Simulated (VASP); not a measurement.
# Ta3Cu (I4/mmm) in VASP: reference runs

How does Ta3Cu come out in PBE? The cell is run as given and disturbed.

Program: VASP 6.6.1. These are calculated values, not measurements. Logs are shortened: lines on timing, memory, paths and dates and some standing lists are left out, and cuts for length are marked.

## Step 1: Starting point

Symmetry: I4/mmm, No. 139, tetragonal system. The conventional cell has a = 4.013 Å, b = 4.013 Å, c = 8.416 Å, α = 90.00°, β = 90.00°, γ = 90.00°. Ta (site symmetry 4/mmm) has 4 Cu at 2.84 Å and 8 Ta at 2.91 Å as nearest neighbours. Ta (site symmetry -4m2) is surrounded by 8 Ta at 2.84 to 2.91 Å and 4 Cu at 2.91 Å. Cu (site symmetry 4/mmm) is surrounded by 12 Ta at 2.84 to 2.91 Å.

The cell comes from a database or a generator and needn't be the stable form of this composition.

## Step 2: Single point, PBE

Input file INCAR:

```
  PREC = Accurate
  ENCUT = 520
  EDIFF = 1E-7
  ISMEAR = -1
  SIGMA = 0.05
  LREAL = False
  LASPH = True
  NELM = 60
  ALGO = Normal
  ISIF = 2
  LWAVE = False
  LCHARG = False
  GGA = PE
  NBANDS = 30
```

Input file KPOINTS:

```
Automatic mesh
0
Gamma
  9 9 9
```

Input file POSCAR:

```
Ta3Cu
1.0
   -2.0065070000      2.0065070000      4.2081700000
    2.0065070000     -2.0065070000      4.2081700000
    2.0065070000      2.0065070000     -4.2081700000
Ta Cu
3 1
Direct
    0.5000000000      0.5000000000      0.0000000000
    0.2500000000      0.7500000000      0.5000000000
    0.7500000000      0.2500000000      0.5000000000
    0.0000000000      0.0000000000      0.0000000000
```

Potentials or basis: VASP PAW PBE potentials, release 64 (Ta_pv, Cu).

Started as:

```console
cat potpaw_PBE.64/Ta_pv/POTCAR potpaw_PBE.64/Cu/POTCAR > POTCAR
mpirun -np 1 vasp_std > vasp.out
```

OUTCAR:

```text
PREC = Accurate
   ENCUT = 520
   EDIFF = 1E-7
   ISMEAR = -1
   LREAL = False
   LASPH = True
   NELM = 60
   ISIF = 2
   GGA = PE

 ion  position               nearest neighbor table
   1  0.500  0.500  0.000-   4 2.84   4 2.84   4 2.84   4 2.84   3 2.91   2 2.91   3 2.91   3 2.91
                             2 2.91   2 2.91   3 2.91   2 2.91
   2  0.250  0.750  0.500-   3 2.84   3 2.84   3 2.84   3 2.84   4 2.91   1 2.91   4 2.91   1 2.91
                             4 2.91   4 2.91   1 2.91   1 2.91
   3  0.750  0.250  0.500-   2 2.84   2 2.84   2 2.84   2 2.84   4 2.91   1 2.91   4 2.91   4 2.91
                             1 2.91   1 2.91   4 2.91   1 2.91
   4  0.000  0.000  0.000-   1 2.84   1 2.84   1 2.84   1 2.84   3 2.91   2 2.91   3 2.91   2 2.91
                             3 2.91   3 2.91   2 2.91   2 2.91

  LATTYP: Found a body centered tetragonal cell.
 ALAT       =     4.0130140000
 C/A-ratio  =     2.0972615595

  Lattice vectors:

 A1 = (  -2.0065070000,   2.0065070000,   4.2081700000)
 A2 = (   2.0065070000,  -2.0065070000,   4.2081700000)
 A3 = (   2.0065070000,   2.0065070000,  -4.2081700000)

Analysis of symmetry for initial positions (statically):
=====================================================================
 Subroutine PRICEL returns:
 Original cell was already a primitive cell.

 Routine SETGRP: Setting up the symmetry group for a
 body centered tetragonal supercell.

 Subroutine GETGRP returns: Found 16 space group operations
 (whereof 16 operations were pure point group operations)
 out of a pool of 16 trial point group operations.

The static configuration has the point symmetry D_4h.

Analysis of symmetry for dynamics (positions and initial velocities):
=====================================================================
 Subroutine PRICEL returns:
 Original cell was already a primitive cell.

 Routine SETGRP: Setting up the symmetry group for a
 body centered tetragonal supercell.

 Subroutine GETGRP returns: Found 16 space group operations
 (whereof 16 operations were pure point group operations)
 out of a pool of 16 trial point group operations.

The dynamic configuration has the point symmetry D_4h.

 Subroutine INISYM returns: Found 16 space group operations
 (whereof 16 operations are pure point group operations),
 and found     1 'primitive' translations

----------------------------------------------------------------------------------------

                                     Primitive cell

  volume of cell :      67.7696

  direct lattice vectors                    reciprocal lattice vectors
    -2.006507000  2.006507000  4.208170000     0.000000000  0.249189263  0.118816493
     2.006507000 -2.006507000  4.208170000     0.249189263  0.000000000  0.118816493
     2.006507000  2.006507000 -4.208170000     0.249189263  0.249189263  0.000000000

  length of vectors
     5.075513317  5.075513317  5.075513317     0.276066383  0.276066383  0.352406835

  position of ions in fractional coordinates (direct lattice)
     0.500000000  0.500000000  0.000000000
     0.250000000  0.750000000  0.500000000
     0.750000000  0.250000000  0.500000000
     0.000000000  0.000000000  0.000000000

  ion indices of the primitive-cell ions
   primitive index   ion index
                 1           1
                 2           2
                 3           3
                 4           4

----------------------------------------------------------------------------------------

 KPOINTS: Automatic mesh

Automatic generation of k-mesh.
 Grid dimensions read from file:
 generate k-points for:    9    9    9

 Generating k-lattice:

  Cartesian coordinates                     Fractional coordinates (reciprocal lattice)
     0.000000000  0.027687696  0.013201833     0.111111111 -0.000000000  0.000000000
     0.027687696  0.000000000  0.013201833    -0.000000000  0.111111111  0.000000000
     0.027687696  0.027687696  0.000000000     0.000000000  0.000000000  0.111111111

  Length of vectors
     0.030674043  0.030674043  0.039156315

  Shift w.r.t. Gamma in fractional coordinates (k-lattice)
     0.000000000  0.000000000  0.000000000

 Subroutine IBZKPT returns following result:
 ===========================================

 Found     75 irreducible k-points:

 Following reciprocal coordinates:
            Coordinates               Weight
  0.000000  0.000000  0.000000      1.000000
  0.111111  0.000000 -0.000000      8.000000
  0.222222  0.000000 -0.000000      8.000000
  0.333333  0.000000 -0.000000      8.000000
  0.444444  0.000000 -0.000000      8.000000
  0.111111  0.111111 -0.000000      8.000000
[... 16 lines left out ...]
 -0.333333  0.333333  0.000000      4.000000
  0.444444  0.444444 -0.000000      8.000000
 [... further k-points ...]
   k-points           NKPTS =     75   k-points in BZ     NKDIM =     75   number of bands    NBANDS=     30
   number of dos      NEDOS =    301   number of ions     NIONS =      4
   total plane-waves  NPLWV =  64000
   dimension x,y,z NGX =    40 NGY =   40 NGZ =   40
   dimension x,y,z NGXF=    80 NGYF=   80 NGZF=   80
   ions per type =               3   1
   NGX,Y,Z   is equivalent  to a cutoff of  13.10, 13.10, 13.10 a.u.
   NGXF,Y,Z  is equivalent  to a cutoff of  26.20, 26.20, 26.20 a.u.
 SYSTEM =  unknown system
   PREC   = accura    normal or accurate (medium, high low for compatibility)
   ISTART =      0    job   : 0-new  1-cont  2-samecut
   ICHARG =      2    charge: 1-file 2-atom 10-const
   ISPIN  =      1    spin polarized calculation?
   LNONCOLLINEAR =      F non collinear calculations
   LSORBIT =      F    spin-orbit coupling
   LASPH  =      T    aspherical Exc in radial PAW
   ENCUT  =  520.0 eV  38.22 Ry    6.18 a.u.   9.44  9.44  9.44*2*pi/ulx,y,z
   NELM   =     60;   NELMIN=  2; NELMDL= -5     # of ELM steps
   EDIFF  = 0.1E-06   stopping-criterion for ELM
   LREAL  =      F    real-space projection
   EDIFFG = 0.1E-05   stopping-criterion for IOM
   NSW    =      0    number of steps for IOM
   IBRION =     -1    ionic relax: 0-MD 1-quasi-New 2-CG
   NFREE  =      0    steps in history (QN), initial steepest desc. (CG)
   ISIF   =      2    stress and relaxation
   ISYM   =      2    0-nonsym 1-usesym 2-fastsym
   POTIM  = 0.5000    time-step for ionic-motion
   TEBEG  =    0.0;   TEEND  =   0.0 temperature during run
   PSTRESS=    0.0 pullay stress
   NELECT =      44.0000    total number of electrons
   NUPDOWN=      -1.0000    fix difference up-down
   EMIN   =  10.00;   EMAX   =-10.00  energy-range for DOS
   EFERMI =   0.00;   METHOD = LEGACY
   ISMEAR =    -1;   SIGMA  =   0.05  broadening in eV -4-tet -1-fermi 0-gaus
   EFERMI_NEDOS =   21; number of points for ismear=-14 and -15
   IALGO  =     38    algorithm
   IMIX   =      4    mixing-type and parameters
     AMIX     =   0.40;   BMIX     =  1.00
     AMIX_MAG =   1.60;   BMIX_MAG =  1.00
  volume/ion in A,a.u.               =      16.94       114.33
  Fermi-wavevector in a.u.,A,eV,Ry     =   1.417580  2.678837 27.341349  2.009532
  Thomas-Fermi vector in A             =   2.538795
   LORBIT       =      0    0 simple, 1 ext, 2 COOP (PROOUT), +10 PAW based schemes
   GGA     = PE    functional components
   LHFCALC =     F    Hartree Fock is set to
   AEXX    =    0.0000 exact exchange contribution
   IVDW    =     0    specifies the selected vdW correction
   LEPSILON=     F    determine dielectric tensor
   LRPA    =     F    only Hartree local field effects (RPA)
 non-spin polarized calculation
  energy-cutoff  :      520.00
  volume of cell :       67.77
 maximum number of plane-waves:      1863
 NGX is ok and might be reduce to    40
   NGX = 19   NGY = 19   NGZ = 19

 number of electron      43.9999994 magnetization

 Free energy of the ion-electron system (eV)
  ---------------------------------------------------
  ext. energy  EPLUGINS =         0.00000000
  ---------------------------------------------------
  free energy    TOTEN  =       -38.52138882 eV

  energy without entropy =      -38.48739454  energy(sigma->0) =      -38.50439168

 E-fermi :   5.9957     XC(G=0): -12.4824

 val. band max:        5.9761806259   @ k =  -0.2222   0.3333   0.1111
 cond. band min:       5.9968532424   @ k =   0.3333   0.3333   0.1111
 fundamental gap:      0.0206726165
 Fermi energy:         5.9957449953

 k-point     1 :       0.0000    0.0000    0.0000
  band No.  band energies     occupation
      1     -28.6196      2.00000
      2     -28.4671      2.00000
      3     -28.4671      2.00000
      4     -28.2664      2.00000
      5     -28.2664      2.00000
      6     -28.1118      2.00000
[... 22 lines left out ...]
     29      10.2987      0.00000
     30      11.3992      0.00000

 k-point     2 :       0.1111    0.0000   -0.0000
  band No.  band energies     occupation
      1     -28.6143      2.00000
      2     -28.4549      2.00000
      3     -28.4496      2.00000
      4     -28.2932      2.00000
      5     -28.2592      2.00000
      6     -28.0766      2.00000
[... 22 lines left out ...]
     29      10.6654      0.00000
     30      11.0623      0.00000

 k-point     3 :       0.2222    0.0000   -0.0000
  band No.  band energies     occupation
      1     -28.5870      2.00000
      2     -28.4423      2.00000
      3     -28.4244      2.00000
      4     -28.2948      2.00000
      5     -28.2342      2.00000
      6     -28.0210      2.00000
[... 22 lines left out ...]
     29      10.2387      0.00000
     30      10.9694      0.00000

 k-point     4 :       0.3333    0.0000   -0.0000
  band No.  band energies     occupation
      1     -28.5453      2.00000
      2     -28.4485      2.00000
      3     -28.3925      2.00000
      4     -28.2408      2.00000
      5     -28.1842      2.00000
      6     -27.9851      2.00000
[... 22 lines left out ...]
     29       9.3548      0.00000
     30      11.0413      0.00000

 k-point     5 :       0.4444    0.0000   -0.0000
  band No.  band energies     occupation
      1     -28.5427      2.00000
      2     -28.3824      2.00000
      3     -28.3747      2.00000
      4     -28.2030      2.00000
      5     -28.1183      2.00000
      6     -28.1042      2.00000
[... 22 lines left out ...]
     29       8.6161      0.00000
     30      11.2327      0.00000
[... 526 lines left out ...]
     29      10.0648      0.00000
     30      10.4116      0.00000

 k-point    22 :      -0.4444    0.3333    0.0000
  band No.  band energies     occupation
      1     -28.7161      2.00000
      2     -28.5686      2.00000
      3     -28.4879      2.00000
      4     -28.2953      2.00000
      5     -28.1840      2.00000
      6     -27.8778      2.00000
[... 22 lines left out ...]
     29       9.7357      0.00000
     30      10.3328      0.00000

 k-point    23 :      -0.3333    0.3333    0.0000
  band No.  band energies     occupation
      1     -28.7185      2.00000
      2     -28.5359      2.00000
      3     -28.4068      2.00000
      4     -28.2953      2.00000
      5     -28.2128      2.00000
      6     -27.8913      2.00000
[... 22 lines left out ...]
     29       9.4989      0.00000
     30      10.9470      0.00000

 k-point    24 :       0.4444    0.4444   -0.0000
  band No.  band energies     occupation
      1     -28.7363      2.00000
      2     -28.6123      2.00000
      3     -28.5512      2.00000
      4     -28.2923      2.00000
      5     -28.1525      2.00000
      6     -27.8575      2.00000
[... 22 lines left out ...]
     29       9.9827      0.00000
     30      10.0311      0.00000

 [... further k-points ...]

------------------------ aborting loop because EDIFF is reached ----------------------------------------

  FORCE on cell =-STRESS in cart. coord.  units (eV):
  Direction    XX          YY          ZZ          XY          YZ          ZX
  --------------------------------------------------------------------------------------
  -------------------------------------------------------------------------------------
  Total        0.3586844      0.3586844      0.1360210      0.0000000     -0.0000000     -0.0000000
  in kB        8.4798552      8.4798552      3.2157465      0.0000000     -0.0000000     -0.0000000
  external PRESSURE =       6.7251523 kB  Pullay stress =       0.0000000 kB

 VOLUME and BASIS-vectors are now :
 -----------------------------------------------------------------------------
  energy-cutoff  :      520.00
  volume of cell :       67.77
      direct lattice vectors                 reciprocal lattice vectors
    -2.006507000  2.006507000  4.208170000     0.000000000  0.249189263  0.118816493
     2.006507000 -2.006507000  4.208170000     0.249189263  0.000000000  0.118816493
     2.006507000  2.006507000 -4.208170000     0.249189263  0.249189263  0.000000000

 POSITION                                       TOTAL-FORCE (eV/Angst)
 -----------------------------------------------------------------------------------
      0.00000      0.00000      4.20817         0.000000     -0.000000      0.000000
      2.00651      0.00000      2.10408         0.000000     -0.000000     -0.000000
      0.00000      2.00651      2.10408        -0.000000      0.000000     -0.000000
      0.00000      0.00000      0.00000         0.000000     -0.000000      0.000000
 -----------------------------------------------------------------------------------
    total drift:                               -0.000000     -0.000000      0.000000

  FREE ENERGIE OF THE ION-ELECTRON SYSTEM (eV)
  ---------------------------------------------------
  free  energy   TOTEN  =       -38.5213888171 eV

  energy  without entropy=      -38.4873945449  energy(sigma->0) =      -38.50439168
```

Wall time 3.5 min (1 thread of Intel Xeon Platinum 8559C (Emerald Rapids), shared host); peak memory 0.3 GiB.

Results:

| Item | Value |
| --- | --- |
| Free energy | -38.5214 eV |
| Pressure | 0.7 GPa |
| Band gap on the k mesh | none (metal or under the smearing width) |

The run has no spin-orbit coupling, so splittings on Ta are missing.

[end of part 1 of 2]
